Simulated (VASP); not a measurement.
# YRh (Pm-3m) in VASP: notebook

The runs below take YRh through single point, with PBEsol.

Everything below comes from runs of VASP 6.6.1. Logs are shortened: lines on timing, memory, paths and dates and some standing lists are left out, and cuts for length are marked.

### 1 The crystal as given

It takes space group Pm-3m (No. 221, cubic). The conventional cell has a = 3.349 Å, b = 3.349 Å, c = 3.349 Å, α = 90.00°, β = 90.00°, γ = 90.00°. Y (site symmetry m-3m) is surrounded by 8 Rh at 2.90 Å. Rh (site symmetry m-3m) has 8 Y at 2.90 Å as nearest neighbours.

### 2 Single point, PBEsol

INCAR reads:

```
SYSTEM = YRh
ALGO = Normal
EDIFF = 1E-6
ENCUT = 520
GGA = PS
ISIF = 2
ISMEAR = -1
LASPH = .True.
LCHARG = .False.
LREAL = .False.
LWAVE = .False.
NBANDS = 20
NELM = 100
PREC = Accurate
SIGMA = 0.1
```

KPOINTS reads:

```
k-points
0
Gamma
  9 9 9
  0 0 0
```

POSCAR reads:

```
YRh
1.0
    3.3492430795      0.0000000000      0.0000000000
    0.0000000000      3.3492430795      0.0000000000
    0.0000000000      0.0000000000      3.3492430795
Y Rh
1 1
Direct
    0.5000000000      0.5000000000      0.5000000000
    0.0000000000      0.0000000000      0.0000000000
```

Potentials or basis: VASP PAW PBE potentials, release 64 (Y_sv, Rh_pv).

Launch:

```bash
> cat potpaw_PBE.64/Y_sv/POTCAR potpaw_PBE.64/Rh_pv/POTCAR > POTCAR
> mpirun -np 1 vasp_std > vasp.out
```

OUTCAR:

```text
SYSTEM = YRh
   EDIFF = 1E-6
   ENCUT = 520
   GGA = PS
   ISIF = 2
   ISMEAR = -1
   LASPH = .True.
   LREAL = .False.
   NELM = 100
   PREC = Accurate

 ion  position               nearest neighbor table
   1  0.500  0.500  0.500-   2 2.90   2 2.90   2 2.90   2 2.90   2 2.90   2 2.90   2 2.90   2 2.90

   2  0.000  0.000  0.000-   1 2.90   1 2.90   1 2.90   1 2.90   1 2.90   1 2.90   1 2.90   1 2.90

  LATTYP: Found a simple cubic cell.
 ALAT       =     3.3492430795

  Lattice vectors:

 A1 = (   3.3492430795,   0.0000000000,   0.0000000000)
 A2 = (   0.0000000000,   3.3492430795,   0.0000000000)
 A3 = (   0.0000000000,   0.0000000000,   3.3492430795)

Analysis of symmetry for initial positions (statically):
=====================================================================
 Subroutine PRICEL returns:
 Original cell was already a primitive cell.

 Routine SETGRP: Setting up the symmetry group for a
 simple cubic supercell.

 Subroutine GETGRP returns: Found 48 space group operations
 (whereof 48 operations were pure point group operations)
 out of a pool of 48 trial point group operations.

The static configuration has the point symmetry O_h .

Analysis of symmetry for dynamics (positions and initial velocities):
=====================================================================
 Subroutine PRICEL returns:
 Original cell was already a primitive cell.

 Routine SETGRP: Setting up the symmetry group for a
 simple cubic supercell.

 Subroutine GETGRP returns: Found 48 space group operations
 (whereof 48 operations were pure point group operations)
 out of a pool of 48 trial point group operations.

The dynamic configuration has the point symmetry O_h .

 Subroutine INISYM returns: Found 48 space group operations
 (whereof 48 operations are pure point group operations),
 and found     1 'primitive' translations

----------------------------------------------------------------------------------------

                                     Primitive cell

  volume of cell :      37.5699

  direct lattice vectors                    reciprocal lattice vectors
     3.349243079  0.000000000  0.000000000     0.298574925  0.000000000  0.000000000
     0.000000000  3.349243079  0.000000000     0.000000000  0.298574925  0.000000000
     0.000000000  0.000000000  3.349243079     0.000000000  0.000000000  0.298574925

  length of vectors
     3.349243079  3.349243079  3.349243079     0.298574925  0.298574925  0.298574925

  position of ions in fractional coordinates (direct lattice)
     0.500000000  0.500000000  0.500000000
     0.000000000  0.000000000  0.000000000

  ion indices of the primitive-cell ions
   primitive index   ion index
                 1           1
                 2           2

----------------------------------------------------------------------------------------

 KPOINTS: k-points

Automatic generation of k-mesh.
 Grid dimensions read from file:
 generate k-points for:    9    9    9

 Generating k-lattice:

  Cartesian coordinates                     Fractional coordinates (reciprocal lattice)
     0.033174992  0.000000000  0.000000000     0.111111111  0.000000000  0.000000000
     0.000000000  0.033174992  0.000000000     0.000000000  0.111111111  0.000000000
     0.000000000  0.000000000  0.033174992     0.000000000  0.000000000  0.111111111

  Length of vectors
     0.033174992  0.033174992  0.033174992

  Shift w.r.t. Gamma in fractional coordinates (k-lattice)
     0.000000000  0.000000000  0.000000000

 Subroutine IBZKPT returns following result:
 ===========================================

 Found     35 irreducible k-points:

 Following reciprocal coordinates:
            Coordinates               Weight
  0.000000  0.000000  0.000000      1.000000
  0.111111  0.000000  0.000000      6.000000
  0.222222  0.000000  0.000000      6.000000
  0.333333  0.000000  0.000000      6.000000
  0.444444  0.000000  0.000000      6.000000
  0.111111  0.111111  0.000000     12.000000
[... 16 lines left out ...]
  0.333333  0.333333  0.111111     24.000000
  0.444444  0.333333  0.111111     48.000000
 [... further k-points ...]
   k-points           NKPTS =     35   k-points in BZ     NKDIM =     35   number of bands    NBANDS=     20
   number of dos      NEDOS =    301   number of ions     NIONS =      2
   total plane-waves  NPLWV =  21952
   dimension x,y,z NGX =    28 NGY =   28 NGZ =   28
   dimension x,y,z NGXF=    56 NGYF=   56 NGZF=   56
   ions per type =               1   1
   NGX,Y,Z   is equivalent  to a cutoff of  13.90, 13.90, 13.90 a.u.
   NGXF,Y,Z  is equivalent  to a cutoff of  27.80, 27.80, 27.80 a.u.
 SYSTEM =  YRh
   PREC   = accura    normal or accurate (medium, high low for compatibility)
   ISTART =      0    job   : 0-new  1-cont  2-samecut
   ICHARG =      2    charge: 1-file 2-atom 10-const
   ISPIN  =      1    spin polarized calculation?
   LNONCOLLINEAR =      F non collinear calculations
   LSORBIT =      F    spin-orbit coupling
   LASPH  =      T    aspherical Exc in radial PAW
   ENCUT  =  520.0 eV  38.22 Ry    6.18 a.u.   6.23  6.23  6.23*2*pi/ulx,y,z
   NELM   =    100;   NELMIN=  2; NELMDL= -5     # of ELM steps
   EDIFF  = 0.1E-05   stopping-criterion for ELM
   LREAL  =      F    real-space projection
   EDIFFG = 0.1E-04   stopping-criterion for IOM
   NSW    =      0    number of steps for IOM
   IBRION =     -1    ionic relax: 0-MD 1-quasi-New 2-CG
   NFREE  =      0    steps in history (QN), initial steepest desc. (CG)
   ISIF   =      2    stress and relaxation
   ISYM   =      2    0-nonsym 1-usesym 2-fastsym
   POTIM  = 0.5000    time-step for ionic-motion
   TEBEG  =    0.0;   TEEND  =   0.0 temperature during run
   PSTRESS=    0.0 pullay stress
   NELECT =      26.0000    total number of electrons
   NUPDOWN=      -1.0000    fix difference up-down
   EMIN   =  10.00;   EMAX   =-10.00  energy-range for DOS
   EFERMI =   0.00;   METHOD = LEGACY
   ISMEAR =    -1;   SIGMA  =   0.10  broadening in eV -4-tet -1-fermi 0-gaus
   EFERMI_NEDOS =   21; number of points for ismear=-14 and -15
   IALGO  =     38    algorithm
   IMIX   =      4    mixing-type and parameters
     AMIX     =   0.40;   BMIX     =  1.00
     AMIX_MAG =   1.60;   BMIX_MAG =  1.00
  volume/ion in A,a.u.               =      18.78       126.77
  Fermi-wavevector in a.u.,A,eV,Ry     =   1.448058  2.736433 28.529674  2.096872
  Thomas-Fermi vector in A             =   2.565942
   LORBIT       =      0    0 simple, 1 ext, 2 COOP (PROOUT), +10 PAW based schemes
   GGA     = PS    functional components
   LHFCALC =     F    Hartree Fock is set to
   AEXX    =    0.0000 exact exchange contribution
   IVDW    =     0    specifies the selected vdW correction
   LEPSILON=     F    determine dielectric tensor
   LRPA    =     F    only Hartree local field effects (RPA)
 non-spin polarized calculation
  energy-cutoff  :      520.00
  volume of cell :       37.57
 maximum number of plane-waves:      1028
 NGX is ok and might be reduce to    28
   NGX = 13   NGY = 13   NGZ = 13

 number of electron      26.0000004 magnetization

 Free energy of the ion-electron system (eV)
  ---------------------------------------------------
  ext. energy  EPLUGINS =         0.00000000
  ---------------------------------------------------
  free energy    TOTEN  =       -16.59005524 eV

  energy without entropy =      -16.56860546  energy(sigma->0) =      -16.57933035

 E-fermi :   7.0934     XC(G=0): -12.1123

 val. band max:        6.8676443093   @ k =   0.4444   0.4444   0.2222
 cond. band min:       7.1271975565   @ k =   0.4444   0.4444   0.3333
 fundamental gap:      0.2595532472
 Fermi energy:         7.0934048417

 k-point     1 :       0.0000    0.0000    0.0000
  band No.  band energies     occupation
      1     -38.8807      2.00000
      2     -38.8807      2.00000
      3     -38.8807      2.00000
      4     -34.8505      2.00000
      5     -14.6591      2.00000
      6     -14.6591      2.00000
[... 12 lines left out ...]
     19      15.3772      0.00000
     20      15.3772      0.00000

 k-point     2 :       0.1111    0.0000    0.0000
  band No.  band energies     occupation
      1     -38.8864      2.00000
      2     -38.8803      2.00000
      3     -38.8803      2.00000
      4     -34.8421      2.00000
      5     -14.7422      2.00000
      6     -14.6551      2.00000
[... 12 lines left out ...]
     19      14.7397      0.00000
     20      16.5605      0.00000

 k-point     3 :       0.2222    0.0000    0.0000
  band No.  band energies     occupation
      1     -38.9008      2.00000
      2     -38.8791      2.00000
      3     -38.8791      2.00000
      4     -34.8208      2.00000
      5     -14.9467      2.00000
      6     -14.6450      2.00000
[... 12 lines left out ...]
     19      13.7038      0.00000
     20      18.4845      0.00000

 k-point     4 :       0.3333    0.0000    0.0000
  band No.  band energies     occupation
      1     -38.9170      2.00000
      2     -38.8779      2.00000
      3     -38.8779      2.00000
      4     -34.7965      2.00000
      5     -15.1694      2.00000
      6     -14.6335      2.00000
[... 12 lines left out ...]
     19      13.5977      0.00000
     20      20.4991      0.00000

 k-point     5 :       0.4444    0.0000    0.0000
  band No.  band energies     occupation
      1     -38.9276      2.00000
      2     -38.8771      2.00000
      3     -38.8771      2.00000
      4     -34.7807      2.00000
      5     -15.3096      2.00000
      6     -14.6260      2.00000
[... 12 lines left out ...]
     19      14.3025      0.00000
     20      20.3533      0.00000

 k-point     6 :       0.1111    0.1111    0.0000
  band No.  band energies     occupation
      1     -38.8869      2.00000
      2     -38.8848      2.00000
      3     -38.8798      2.00000
      4     -34.8342      2.00000
      5     -14.7481      2.00000
      6     -14.7251      2.00000
[... 12 lines left out ...]
     19      15.2506      0.00000
     20      16.3643      0.00000

 k-point     7 :       0.2222    0.1111    0.0000
  band No.  band energies     occupation
      1     -38.9000      2.00000
      2     -38.8842      2.00000
      3     -38.8787      2.00000
      4     -34.8142      2.00000
      5     -14.9386      2.00000
      6     -14.7211      2.00000
[... 12 lines left out ...]
     19      14.3507      0.00000
     20      17.7366      0.00000
[... 277 lines left out ...]
 k-point    20 :       0.2222    0.2222    0.1111
  band No.  band energies     occupation
      1     -38.8991      2.00000
      2     -38.8946      2.00000
      3     -38.8825      2.00000
      4     -34.7915      2.00000
      5     -14.9276      2.00000
      6     -14.8831      2.00000
[... 12 lines left out ...]
     19      15.9551      0.00000
     20      17.2294      0.00000

 k-point    21 :       0.3333    0.2222    0.1111
  band No.  band energies     occupation
      1     -38.9117      2.00000
      2     -38.8942      2.00000
      3     -38.8811      2.00000
      4     -34.7729      2.00000
      5     -15.1136      2.00000
      6     -14.8773      2.00000
[... 12 lines left out ...]
     19      15.1863      0.00000
     20      17.8928      0.00000

 k-point    22 :       0.4444    0.2222    0.1111
  band No.  band energies     occupation
      1     -38.9211      2.00000
      2     -38.8927      2.00000
      3     -38.8802      2.00000
      4     -34.7608      2.00000
      5     -15.2429      2.00000
      6     -14.8616      2.00000
[... 12 lines left out ...]
     19      14.6788      0.00000
     20      18.6934      0.00000

 k-point    23 :       0.3333    0.3333    0.1111
  band No.  band energies     occupation
      1     -38.9097      2.00000
      2     -38.9064      2.00000
      3     -38.8799      2.00000
      4     -34.7578      2.00000
      5     -15.0923      2.00000
      6     -15.0595      2.00000
[... 12 lines left out ...]
     19      15.1608      0.00000
     20      17.6275      0.00000

 k-point    24 :       0.4444    0.3333    0.1111
  band No.  band energies     occupation
      1     -38.9170      2.00000
      2     -38.9058      2.00000
      3     -38.8790      2.00000
      4     -34.7479      2.00000
      5     -15.2009      2.00000
      6     -15.0520      2.00000
[... 12 lines left out ...]
     19      14.6815      0.00000
     20      17.9721      0.00000

 [... further k-points ...]
[... 5 lines left out ...]
  --------------------------------------------------------------------------------------
  -------------------------------------------------------------------------------------
  Total        0.8781759      0.8781759      0.8781759      0.0000000      0.0000000      0.0000000
  in kB       37.4500253     37.4500253     37.4500253      0.0000000      0.0000000      0.0000000
  external PRESSURE =      37.4500253 kB  Pullay stress =       0.0000000 kB

 VOLUME and BASIS-vectors are now :
 -----------------------------------------------------------------------------
  energy-cutoff  :      520.00
  volume of cell :       37.57
      direct lattice vectors                 reciprocal lattice vectors
     3.349243079  0.000000000  0.000000000     0.298574925  0.000000000  0.000000000
     0.000000000  3.349243079  0.000000000     0.000000000  0.298574925  0.000000000
     0.000000000  0.000000000  3.349243079     0.000000000  0.000000000  0.298574925

 POSITION                                       TOTAL-FORCE (eV/Angst)
 -----------------------------------------------------------------------------------
      1.67462      1.67462      1.67462         0.000000      0.000000      0.000000
      0.00000      0.00000      0.00000         0.000000      0.000000      0.000000
 -----------------------------------------------------------------------------------
    total drift:                               -0.000000      0.000000      0.000000

  FREE ENERGIE OF THE ION-ELECTRON SYSTEM (eV)
  ---------------------------------------------------
  free  energy   TOTEN  =       -16.5900552383 eV

  energy  without entropy=      -16.5686054583  energy(sigma->0) =      -16.57933035
```

It took 12 s on 1 thread of Intel Xeon 6975P-C (Granite Rapids), shared host; peak memory 0.18 GiB.

Results:

| Item | Value |
| --- | --- |
| Free energy | -16.5901 eV |
| Pressure | 3.7 GPa |
| Band gap on the k mesh | none (metal or under the smearing width) |

Caveat: the PAW data sets were made with another functional, which shifts forces and pressure a little.

### 3 Single point, PBEsol

This run uses another cell than the first one, of 19.38 Å³/atom, 1.032 times its volume.

INCAR reads:

```
PREC = Accurate ; ENCUT = 520
EDIFF = 1E-6 ; ISMEAR = -1
SIGMA = 0.1 ; LREAL = F
LASPH = T ; NELM = 80
ALGO = Normal ; ISIF = 2
LWAVE = F ; LCHARG = F
GGA = PS ; NBANDS = 20
```

KPOINTS reads:

```
Automatic mesh
0
Gamma
  9 9 9
```

POSCAR reads:

```
YRh
1.0
    3.3841335392      0.0000000000      0.0000000000
    0.0000000000      3.3841335392      0.0000000000
    0.0000000000      0.0000000000      3.3841335392
Y Rh
1 1
Direct
    0.5000000000      0.5000000000      0.5000000000
    0.0000000000      0.0000000000      0.0000000000
```

Potentials or basis: VASP PAW PBE potentials, release 64 (Y_sv, Rh_pv).

Launch:

```bash
> cat potpaw_PBE.64/Y_sv/POTCAR potpaw_PBE.64/Rh_pv/POTCAR > POTCAR
> mpirun -np 1 vasp_std > vasp.out
```

Wall time 12 s (1 thread of Intel Xeon 6975P-C (Granite Rapids), shared host); peak memory 0.18 GiB.

Results (log left out):

| Property | Result |
| --- | --- |
| Free energy | -16.6030 eV |
| Pressure | -0.3 GPa |
| Band gap on the k mesh | none (metal or under the smearing width) |

Levels at points of the mesh, in eV from the Fermi level:
```tsv
k point	band 9	band 10	band 11	band 12	band 13	band 14	band 15	band 16	band 17	band 18
(0.00, 0.00, 0.00)	-4.01	-4.01	-1.69	-1.69	-1.69	2.26	2.26	6.07	6.07	6.07
```

Caveat: the PAW data sets were made with another functional, which shifts forces and pressure a little.

(Continued in part 2 of 2.)
